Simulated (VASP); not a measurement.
# Which magnetic order does Ba3Mn2O8 take?

Wanted: the lowest of several collinear orders of Ba3Mn2O8. The start is a cell from a database of measured crystal structures.

Program: VASP 6.6.1. Level of theory: PBE, DFT+U (Mn d 4 eV), spin-polarised, from parallel moments; plane waves and PAW (Ba_sv, Mn_pv, O), in the first sound run; inputs show where later runs differ. Results are calculated unless marked as measured.

## 1. The structure

Symmetry: R-3m, No. 166, trigonal system. The conventional cell has a = 5.711 Å, b = 5.711 Å, c = 21.444 Å, α = 90.00°, β = 90.00°, γ = 120.00°. Nearest to Ba lie 12 O at 2.76 to 3.30 Å. Nearest to Ba lie 10 O at 2.62 to 2.91 Å. Nearest to Mn lie 4 O at 1.67 to 1.71 Å. Nearest to O lie 1 Mn at 1.71 Å and 4 Ba at 2.76 to 2.91 Å. Nearest to O lie 1 Mn at 1.67 Å and 4 Ba at 2.62 to 3.30 Å. Farther neighbours and most contacts between anions are not listed.

Structure file:

```cif
data_structure
_symmetry_space_group_name_H-M 'R-3m:H'
_symmetry_Int_Tables_number 166
_cell_length_a 5.7107
_cell_length_b 5.7107
_cell_length_c 21.4438
_cell_angle_alpha 90.000
_cell_angle_beta 90.000
_cell_angle_gamma 120.000
_cell_volume 605.64
loop_
_atom_site_label
_atom_site_type_symbol
_atom_site_symmetry_multiplicity
_atom_site_Wyckoff_symbol
_atom_site_fract_x
_atom_site_fract_y
_atom_site_fract_z
_atom_site_occupancy
Ba1 Ba 3 a 0.00000 0.00000 0.00000 1
Ba2 Ba 6 c 0.33333 0.66667 0.87359 1
Mn1 Mn 6 c 0.66667 0.33333 0.74041 1
O1 O 18 h 0.82842 0.65683 0.89871 1
O2 O 6 c 0.33333 0.66667 0.99581 1
```

## 2. Magnetic order, start order ferro

Each run starts from other signs of the moments at the same geometry and cutoff; gentle mixing helps it keep them. Any wave vector in a name is a fraction of the reciprocal vectors of the first cell as typed.

INCAR reads:

```
SYSTEM = Ba3Mn2O8
PREC = Normal
ENCUT = 480
EDIFF = 1E-06
NELM = 150
ISMEAR = -1
SIGMA = 0.05
LREAL = .FALSE.
ALGO = Normal
GGA = PE
NBANDS = 63
ISPIN = 2
MAGMOM = 0 0 0 4.5 4.5 0 0 0 0 0 0 0 0
LDAU = .TRUE.
LDAUTYPE = 2
LDAUL = -1 2 -1
LDAUU = 0 4 0
LDAUJ = 0 0 0
LDAUPRINT = 1
LASPH = .TRUE.
LMAXMIX = 4
LORBIT = 11
LWAVE = .FALSE.
LCHARG = .TRUE.
KPAR = 4
AMIX = 0.2
BMIX = 1E-04
AMIX_MAG = 0.8
BMIX_MAG = 1E-04
```

POSCAR reads:

```
Ba3Mn2O8
1.0
    2.8553640000      1.6485451740      7.1479433333
   -2.8553640000      1.6485451740      7.1479433333
    0.0000000000     -3.2970903481      7.1479433333
Ba Mn O
3 2 8
Direct
    0.0000000000      0.0000000000      0.0000000000
    0.2069200000      0.2069200000      0.2069200000
    0.7930800000      0.7930800000      0.7930800000
    0.4070800000      0.4070800000      0.4070800000
    0.5929200000      0.5929200000      0.5929200000
    0.7271300000      0.7271300000      0.2418800000
    0.2418800000      0.7271300000      0.7271300000
    0.7271300000      0.2418800000      0.7271300000
    0.7581200000      0.2728700000      0.2728700000
    0.2728700000      0.2728700000      0.7581200000
    0.2728700000      0.7581200000      0.2728700000
    0.3291400000      0.3291400000      0.3291400000
    0.6708600000      0.6708600000      0.6708600000
```

KPOINTS reads:

```
Automatic mesh
0
Gamma
6 6 6
0 0 0
```

The projector-augmented-wave data sets are Ba_sv, Mn_pv and O (PBE family, release 64).

On the command line:

```
$ mpirun -np 4 vasp_std
```

Log:

```text
[banner, memory and clock lines left out]
running    4 mpi-ranks, on    1 nodes
 distrk:  each k-point on    1 cores,    4 groups
 distr:  one band on    1 cores,    1 groups

 POSCAR found type information on POSCAR BaMnO
 POSCAR found :  3 types and      13 ions
 LDA part: xc-table for (Slater+PW92), standard interpolation
 POSCAR, INCAR and KPOINTS ok, starting setup
 FFT: planning ... GRIDC
 FFT: planning ... GRID_SOFT
 FFT: planning ... GRID
 WAVECAR not read
 entering main loop
       N       E                     dE             d eps       ncg     rms          rms(c)
DAV:   1     0.108964761156E+04    0.10896E+04   -0.52530E+04  8376   0.157E+03
DAV:   2     0.104370422166E+02   -0.10792E+04   -0.10311E+04  9613   0.420E+02
DAV:   3    -0.105912389400E+03   -0.11635E+03   -0.11495E+03  9655   0.149E+02
DAV:   4    -0.110236176835E+03   -0.43238E+01   -0.43038E+01 10888   0.269E+01
DAV:   5    -0.110401962858E+03   -0.16579E+00   -0.16566E+00 12254   0.477E+00    0.671E+01
DAV:   6    -0.847917882291E+02    0.25610E+02   -0.93225E+01 10581   0.660E+01    0.302E+01
DAV:   7    -0.859762169690E+02   -0.11844E+01   -0.25754E+01 10401   0.250E+01    0.252E+01
DAV:   8    -0.858197994216E+02    0.15642E+00   -0.19183E+00 11169   0.104E+01    0.165E+01
DAV:   9    -0.862355113103E+02   -0.41571E+00   -0.17384E+00 10057   0.136E+01    0.881E+00
DAV:  10    -0.858268896493E+02    0.40862E+00   -0.56130E-01  9779   0.900E+00    0.981E-01
DAV:  11    -0.858247228282E+02    0.21668E-02   -0.58284E-02  9528   0.116E+00    0.534E-01
DAV:  12    -0.858247894043E+02   -0.66576E-04   -0.11217E-02 11262   0.532E-01    0.314E-01
DAV:  13    -0.858248365873E+02   -0.47183E-04   -0.46216E-03 11321   0.402E-01    0.180E-01
DAV:  14    -0.858248377379E+02   -0.11506E-05   -0.11810E-03 10322   0.172E-01    0.927E-02
DAV:  15    -0.858248800645E+02   -0.42327E-04   -0.24282E-04 10069   0.772E-02    0.603E-02
DAV:  16    -0.858249371474E+02   -0.57083E-04   -0.88787E-05  9464   0.483E-02    0.231E-02
DAV:  17    -0.858249489575E+02   -0.11810E-04   -0.36207E-05  9946   0.281E-02    0.160E-02
DAV:  18    -0.858249496602E+02   -0.70271E-06   -0.72757E-06  9820   0.200E-02
   1 F= -.85824950E+02 E0= -.85824950E+02  d E =-.921599E-08  mag=     4.0000
```

Elapsed: 3.4 min, on 4 MPI ranks of AMD EPYC 7R43, shared host; peak memory 2.5 GiB; 14 min of CPU time.

Lines that name or quote the potential files are left out of all logs, and their timing lines are given in words.

OUTCAR, selected parts (step 2):

```text
ion  position               nearest neighbor table
   1  0.000  0.000  0.000-   6 2.76  10 2.76   8 2.76   9 2.76   7 2.76  11 2.76  13 3.30  12 3.30
                            13 3.30  13 3.30  12 3.30  12 3.30   4 3.66   5 3.66   4 3.66   5 3.66
   2  0.207  0.207  0.207-  12 2.62  11 2.83   9 2.83  10 2.83   8 2.91   7 2.91   6 2.91   6 2.91
                             7 2.91   8 2.91   5 3.49   5 3.49   5 3.49   3 3.72   3 3.72   3 3.72
   3  0.793  0.793  0.793-  13 2.62   8 2.83   7 2.83   6 2.83   9 2.91  11 2.91  10 2.91  10 2.91
                             9 2.91  11 2.91   4 3.49   4 3.49   4 3.49   2 3.72   2 3.72   2 3.72
   4  0.407  0.407  0.407-  12 1.67  11 1.71   9 1.71  10 1.71   3 3.49   3 3.49   3 3.49   1 3.66
                             1 3.66   1 3.66
   5  0.593  0.593  0.593-  13 1.67   8 1.71   7 1.71   6 1.71   2 3.49   2 3.49   2 3.49   1 3.66
                             1 3.66   1 3.66
   6  0.727  0.727  0.242-   5 1.71   1 2.76   3 2.83   2 2.91   2 2.91
   7  0.242  0.727  0.727-   5 1.71   1 2.76   3 2.83   2 2.91   2 2.91
   8  0.727  0.242  0.727-   5 1.71   1 2.76   3 2.83   2 2.91   2 2.91
   9  0.758  0.273  0.273-   4 1.71   1 2.76   2 2.83   3 2.91   3 2.91
  10  0.273  0.273  0.758-   4 1.71   1 2.76   2 2.83   3 2.91   3 2.91
  11  0.273  0.758  0.273-   4 1.71   1 2.76   2 2.83   3 2.91   3 2.91
  12  0.329  0.329  0.329-   4 1.67   2 2.62   1 3.30   1 3.30   1 3.30
  13  0.671  0.671  0.671-   5 1.67   3 2.62   1 3.30   1 3.30   1 3.30

  LATTYP: Found a trigonal (rhomboedric) cell.
 ALAT       =     7.8717151028
 COS(alpha) =     0.7368434282

 Subroutine GETGRP returns: Found 12 space group operations
 (whereof 12 operations were pure point group operations)

The static configuration has the point symmetry D_3d.

 Found     32 irreducible k-points:

   k-points           NKPTS =     32   k-points in BZ     NKDIM =     32   number of bands    NBANDS=     63

   dimension x,y,z NGX =    42 NGY =   42 NGZ =   42
   dimension x,y,z NGXF=    84 NGYF=   84 NGZF=   84

   ENCUT  =  480.0 eV  35.28 Ry    5.94 a.u.  14.06 14.06 14.06*2*pi/ulx,y,z

   NELECT =     104.0000    total number of electrons

 k-points in reciprocal lattice and weights: Automatic mesh
   0.00000000  0.00000000  0.00000000       0.005
   0.16666667  0.00000000 -0.00000000       0.028
   0.33333333  0.00000000  0.00000000       0.028
   0.50000000  0.00000000  0.00000000       0.014
   0.16666667  0.16666667 -0.00000000       0.028
   0.33333333  0.16666667  0.00000000       0.056
   0.50000000  0.16666667  0.00000000       0.056
  -0.33333333  0.16666667  0.00000000       0.056
  -0.16666667  0.16666667  0.00000000       0.028
[...]
-0.33333333  0.50000000  0.33333333       0.028
   0.50000000  0.50000000  0.50000000       0.005

atom =   4  type =  2  l = 2

 onsite density matrix

spin component  1

  0.7113  0.0000  0.0000 -0.2242 -0.0000
  0.0000  0.8025 -0.0000  0.0000 -0.2242
  0.0000 -0.0000  0.5315  0.0000 -0.0000
 -0.2242  0.0000  0.0000  0.8025  0.0000
 -0.0000 -0.2242 -0.0000  0.0000  0.7113

spin component  2

  0.3365 -0.0000  0.0000  0.0990  0.0000
 -0.0000  0.2988 -0.0000  0.0000  0.0990
  0.0000 -0.0000  0.4246  0.0000 -0.0000
  0.0990  0.0000  0.0000  0.2988  0.0000
  0.0000  0.0990 -0.0000  0.0000  0.3365

 occupancies and eigenvectors

  o =  0.2168  v =  0.0000  0.0000  0.0000  0.0000  0.0000  0.0000  0.7705  0.0000 -0.0000 -0.6375      0.0000  0.0000  0.0000  0.0000  0.0000  0.0000  0.0000  0.0000  0.0000  0.0000
  o =  0.2168  v =  0.0000  0.0000  0.0000  0.0000  0.0000 -0.6375  0.0000  0.0000  0.7705 -0.0000      0.0000  0.0000  0.0000  0.0000  0.0000  0.0000  0.0000  0.0000  0.0000  0.0000
  o =  0.4185  v =  0.0000  0.0000  0.0000  0.0000  0.0000  0.7705 -0.0000 -0.0000  0.6375 -0.0000      0.0000  0.0000  0.0000  0.0000  0.0000  0.0000  0.0000  0.0000  0.0000  0.0000
  o =  0.4185  v =  0.0000  0.0000  0.0000  0.0000  0.0000  0.0000  0.6375  0.0000  0.0000  0.7705      0.0000  0.0000  0.0000  0.0000  0.0000  0.0000  0.0000  0.0000  0.0000  0.0000
  o =  0.4246  v =  0.0000  0.0000  0.0000  0.0000  0.0000 -0.0000  0.0000 -1.0000 -0.0000  0.0000      0.0000  0.0000  0.0000  0.0000  0.0000  0.0000  0.0000  0.0000  0.0000  0.0000
  o =  0.5281  v = -0.7744  0.0000  0.0000 -0.6327 -0.0000  0.0000  0.0000  0.0000  0.0000  0.0000      0.0000  0.0000  0.0000  0.0000  0.0000  0.0000  0.0000  0.0000  0.0000  0.0000
  o =  0.5281  v =  0.0000  0.6327  0.0000  0.0000  0.7744  0.0000  0.0000  0.0000  0.0000  0.0000      0.0000  0.0000  0.0000  0.0000  0.0000  0.0000  0.0000  0.0000  0.0000  0.0000
  o =  0.5315  v =  0.0000  0.0000 -1.0000  0.0000  0.0000  0.0000  0.0000  0.0000  0.0000  0.0000      0.0000  0.0000  0.0000  0.0000  0.0000  0.0000  0.0000  0.0000  0.0000  0.0000
  o =  0.9857  v =  0.0000  0.7744  0.0000  0.0000 -0.6327  0.0000  0.0000  0.0000  0.0000  0.0000      0.0000  0.0000  0.0000  0.0000  0.0000  0.0000  0.0000  0.0000  0.0000  0.0000
  o =  0.9857  v = -0.6327  0.0000 -0.0000  0.7744  0.0000  0.0000  0.0000  0.0000  0.0000  0.0000      0.0000  0.0000  0.0000  0.0000  0.0000  0.0000  0.0000  0.0000  0.0000  0.0000

atom =   5  type =  2  l = 2

 onsite density matrix

spin component  1

  0.7113 -0.0000 -0.0000 -0.2242 -0.0000
 -0.0000  0.8025 -0.0000  0.0000 -0.2242
 -0.0000 -0.0000  0.5315 -0.0000 -0.0000
 -0.2242  0.0000 -0.0000  0.8025 -0.0000
 -0.0000 -0.2242 -0.0000 -0.0000  0.7113

spin component  2

  0.3365 -0.0000 -0.0000  0.0990  0.0000
 -0.0000  0.2988 -0.0000  0.0000  0.0990
 -0.0000 -0.0000  0.4246  0.0000 -0.0000
  0.0990  0.0000  0.0000  0.2988 -0.0000
  0.0000  0.0990 -0.0000 -0.0000  0.3365

 occupancies and eigenvectors

  o =  0.2168  v =  0.0000  0.0000  0.0000  0.0000  0.0000  0.0000 -0.7705 -0.0000  0.0000  0.6375      0.0000  0.0000  0.0000  0.0000  0.0000  0.0000  0.0000  0.0000  0.0000  0.0000
  o =  0.2168  v =  0.0000  0.0000  0.0000  0.0000  0.0000  0.6375  0.0000  0.0000 -0.7705 -0.0000      0.0000  0.0000  0.0000  0.0000  0.0000  0.0000  0.0000  0.0000  0.0000  0.0000
  o =  0.4185  v =  0.0000  0.0000  0.0000  0.0000  0.0000 -0.7705  0.0000  0.0000 -0.6375 -0.0000      0.0000  0.0000  0.0000  0.0000  0.0000  0.0000  0.0000  0.0000  0.0000  0.0000
  o =  0.4185  v =  0.0000  0.0000  0.0000  0.0000  0.0000  0.0000 -0.6375 -0.0000  0.0000 -0.7705      0.0000  0.0000  0.0000  0.0000  0.0000  0.0000  0.0000  0.0000  0.0000  0.0000
  o =  0.4246  v =  0.0000  0.0000  0.0000  0.0000  0.0000  0.0000  0.0000 -1.0000  0.0000  0.0000      0.0000  0.0000  0.0000  0.0000  0.0000  0.0000  0.0000  0.0000  0.0000  0.0000
  o =  0.5281  v = -0.7744  0.0000 -0.0000 -0.6327 -0.0000  0.0000  0.0000  0.0000  0.0000  0.0000      0.0000  0.0000  0.0000  0.0000  0.0000  0.0000  0.0000  0.0000  0.0000  0.0000
  o =  0.5281  v =  0.0000  0.6327  0.0000  0.0000  0.7744  0.0000  0.0000  0.0000  0.0000  0.0000      0.0000  0.0000  0.0000  0.0000  0.0000  0.0000  0.0000  0.0000  0.0000  0.0000
  o =  0.5315  v =  0.0000  0.0000 -1.0000  0.0000  0.0000  0.0000  0.0000  0.0000  0.0000  0.0000      0.0000  0.0000  0.0000  0.0000  0.0000  0.0000  0.0000  0.0000  0.0000  0.0000
  o =  0.9857  v =  0.0000 -0.7744 -0.0000  0.0000  0.6327  0.0000  0.0000  0.0000  0.0000  0.0000      0.0000  0.0000  0.0000  0.0000  0.0000  0.0000  0.0000  0.0000  0.0000  0.0000
  o =  0.9857  v =  0.6327  0.0000 -0.0000 -0.7744 -0.0000  0.0000  0.0000  0.0000  0.0000  0.0000      0.0000  0.0000  0.0000  0.0000  0.0000  0.0000  0.0000  0.0000  0.0000  0.0000

 average (electrostatic) potential at core
       1 -35.4020       2 -35.5818       3 -35.5818       4 -73.3650       5 -73.3650
       6 -72.0918       7 -72.0918       8 -72.0918       9 -72.0918      10 -72.0918
      11 -72.0918      12 -72.1683      13 -72.1683

 E-fermi :   3.2004

 spin component 1
 k-point     1 :       0.0000    0.0000    0.0000
  band No.  band energies     occupation
    ...
     50       1.1281      1.00000
     51       1.9961      1.00000
     52       1.9961      1.00000
     53       2.0129      1.00000
     54       2.0129      1.00000
     55       4.6059      0.00000
     56       4.7958      0.00000
     57       4.7958      0.00000
     58       4.8290      0.00000
     59       4.8290      0.00000
    ...

 k-point     2 :       0.1667    0.0000   -0.0000
  band No.  band energies     occupation
    ...
     50       1.0292      1.00000
     51       1.8801      1.00000
     52       1.9945      1.00000
     53       2.0391      1.00000
     54       2.1295      1.00000
     55       4.5716      0.00000
     56       4.6174      0.00000
     57       4.7087      0.00000
     58       4.7228      0.00000
     59       4.8014      0.00000
    ...

 k-point     3 :       0.3333    0.0000    0.0000
  band No.  band energies     occupation
    ...
     50       0.9966      1.00000
     51       1.6288      1.00000
     52       2.0541      1.00000
     53       2.1377      1.00000
     54       2.2574      1.00000
     55       4.2855      0.00000
     56       4.3702      0.00000
     57       4.6101      0.00000
     58       4.6120      0.00000
     59       4.7178      0.00000
    ...

 k-point     4 :       0.5000    0.0000    0.0000
  band No.  band energies     occupation
    ...
     50       0.9981      1.00000
     51       1.5092      1.00000
     52       2.0881      1.00000
     53       2.1924      1.00000
     54       2.3057      1.00000
     55       4.1527      0.00000
     56       4.2162      0.00000
     57       4.5610      0.00000
     58       4.6010      0.00000
     59       4.6700      0.00000
    ...

 k-point     5 :       0.1667    0.1667   -0.0000
  band No.  band energies     occupation
    ...
     50       1.0285      1.00000
     51       1.8965      1.00000
     52       2.0136      1.00000
     53       2.0613      1.00000
     54       2.0650      1.00000
     55       4.5564      0.00000
     56       4.5953      0.00000
     57       4.6864      0.00000
     58       4.7335      0.00000
     59       4.7659      0.00000
    ...

 k-point     6 :       0.3333    0.1667    0.0000
  band No.  band energies     occupation
    ...
     50       0.9959      1.00000
     51       1.7493      1.00000
     52       2.0276      1.00000
     53       2.0895      1.00000
     54       2.1752      1.00000
     55       4.3609      0.00000
     56       4.4397      0.00000
     57       4.5766      0.00000
     58       4.6559      0.00000
     59       4.7107      0.00000
    ...

  Total        4.7569977      4.7569977      6.1905956      0.0000000     -0.0000000      0.0000000
  in kB       37.7527719     37.7527719     49.1301776      0.0000000     -0.0000000      0.0000000
  external PRESSURE =      41.5452405 kB  Pullay stress =       0.0000000 kB

  energy-cutoff  :      480.00
  volume of cell :      201.88
      direct lattice vectors                 reciprocal lattice vectors
     2.855364000  1.648545174  7.147943333     0.175109023  0.101099241  0.046633461
    -2.855364000  1.648545174  7.147943333    -0.175109023  0.101099241  0.046633461
     0.000000000 -3.297090348  7.147943333     0.000000000 -0.202198483  0.046633461

 POSITION                                       TOTAL-FORCE (eV/Angst)
 -----------------------------------------------------------------------------------
      0.00000      0.00000      0.00000         0.000000      0.000000     -0.000000
      0.00000     -0.00000      4.43716         0.000000      0.000000     -0.008105
      0.00000     -0.00000     17.00667         0.000000     -0.000000      0.008105
      0.00000     -0.00000      8.72935         0.000000     -0.000000      0.320638
      0.00000     -0.00000     12.71448         0.000000      0.000000     -0.320638
      0.00000      1.59991     12.12391         0.000000      0.244527     -0.094317
     -1.38557     -0.79996     12.12391        -0.211766     -0.122263     -0.094317
      1.38557     -0.79996     12.12391         0.211766     -0.122263     -0.094317
      1.38557      0.79996      9.31992         0.211766      0.122263      0.094317
      0.00000     -1.59991      9.31992         0.000000     -0.244527      0.094317
     -1.38557      0.79996      9.31992        -0.211766      0.122263      0.094317
      0.00000     -0.00000      7.05802         0.000000      0.000000     -0.581966
      0.00000     -0.00000     14.38581         0.000000     -0.000000      0.581966
 -----------------------------------------------------------------------------------
    total drift:                               -0.000000      0.000000      0.000000

  FREE ENERGIE OF THE ION-ELECTRON SYSTEM (eV)
  ---------------------------------------------------
  free  energy   TOTEN  =       -85.8249496602 eV

  energy  without entropy=      -85.8249496510  energy(sigma->0) =      -85.82494966

 total charge
# of ion       s       p       d       tot
------------------------------------------
    1        1.997   5.635   0.246   7.878
    2        2.000   5.635   0.267   7.902
    3        2.000   5.635   0.267   7.902
    4        0.491   6.595   5.206  12.292
    5        0.491   6.595   5.206  12.292
    6        1.581   3.419   0.000   5.000
    7        1.581   3.419   0.000   5.000
    8        1.581   3.419   0.000   5.000
    9        1.581   3.419   0.000   5.000
   10        1.581   3.419   0.000   5.000
   11        1.581   3.419   0.000   5.000
   12        1.585   3.404   0.000   4.989
   13        1.585   3.404   0.000   4.989
--------------------------------------------------
tot         19.636  57.417  11.191  88.243

 magnetization (x)
# of ion       s       p       d       tot
------------------------------------------
    1        0.002   0.001   0.006   0.009
    2        0.001  -0.001   0.006   0.005
    3        0.001  -0.001   0.006   0.005
    4        0.008   0.002   1.864   1.874
    5        0.008   0.002   1.864   1.874
    6        0.000   0.010   0.000   0.010
    7        0.000   0.010   0.000   0.010
    8        0.000   0.010   0.000   0.010
    9        0.000   0.010   0.000   0.010
   10        0.000   0.010   0.000   0.010
   11        0.000   0.010   0.000   0.010
   12        0.000   0.002   0.000   0.002
   13        0.000   0.002   0.000   0.002
--------------------------------------------------
tot          0.021   0.064   3.745   3.830

[... 6 further parts left out ...]
```

The magnetic state follows from one typed start and may not be the lowest. The gap is read on the k-mesh alone, so it is an upper bound where the band edges lie off the mesh. Harder data sets than Ba_sv exist (the GW ones), and pressures, volumes and forces can shift noticeably with them.

Numbers from this step:

- electronic cycles: 18
- electrons: 104
- free energy (TOTEN): -85.8249 eV
- Fermi energy: 3.200 eV
- moment of the cell, from the last line of the log: 4 μB
- metallic: no
- gap on the k-mesh: 1.759 eV
- least direct gap on the k-mesh: 1.841 eV

Spin moment in the PAW sphere by atom:

```tsv
atom	spin moment in the PAW sphere (μB)
Ba1	0.01
Ba2	0.01
Ba3	0.01
Mn4	1.87
Mn5	1.87
O6	0.01
O7	0.01
O8	0.01
O9	0.01
O10	0.01
O11	0.01
O12	0.00
O13	0.00
```

Force by atom:

```tsv
atom	x (eV/Å)	y (eV/Å)	z (eV/Å)	size
Ba1	0.000	0.000	0.000	0.000
Ba2	0.000	0.000	-0.008	0.008
Ba3	0.000	0.000	0.008	0.008
Mn4	0.000	0.000	0.321	0.321
Mn5	0.000	0.000	-0.321	0.321
O6	0.000	0.245	-0.094	0.262
O7	-0.212	-0.122	-0.094	0.262
O8	0.212	-0.122	-0.094	0.262
O9	0.212	0.122	0.094	0.262
O10	0.000	-0.245	0.094	0.262
O11	-0.212	0.122	0.094	0.262
O12	0.000	0.000	-0.582	0.582
O13	0.000	0.000	0.582	0.582
```

Spin density in the ac plane of the conventional cell at fractional y = 0.010, with atoms of Ba and Mn and O within 0.2 Å of it.

Ten even steps from '0' (-0.1 e/Å³) to '9' (2.1 e/Å³), each cell a mean:
```
0000000000000000
0000000000000000
0000000000000000
0000000000000000
0000000000000000
0000000000000000
0000000000000000
0000000000000000
0000000000000000
9500000000000017
2100000000000002
0000000000000000
0000000000000000
4200000000000013
7400000000000016
0000000000000000
0000000000000000
0000000000000000
0000000000000000
0000000000000000
0000000000000000
0000000000000000
0000000000000000
0000000000000000
```
Columns run along a (5.7 Å), rows up along c (21.4 Å), edges of the conventional cell, whose origin can differ from the input's. Atoms in or near the plane, at fractional coordinates: Ba at (0.00, 0.00), Ba at (0.00, 0.21), Ba at (0.00, 0.79), Mn at (0.00, 0.41), Mn at (0.00, 0.59), O at (0.50, 0.23), O at (0.50, 0.77), O at (0.00, 0.33), O at (0.00, 0.67).

(Continued in part 2 of 2.)

[Lines on the potential files, build, host, timing and source positions are cut from VASP's logs without a mark.]

[Logs are printed without paths, hosts, clocks, repeated set-up lines and the standing remarks that a program may print on its own settings, such as how far it seeks lower states.]

[Hosts, paths, dates, database ids (printed as entryN), source tags and the programs' standing remarks are cut or masked in the printed files.]

[Runs that stopped without an error message from VASP are left out.]

[In band tables of VASP the shares of atoms and orbitals are scaled to a sum of 1 inside the atoms' spheres.]
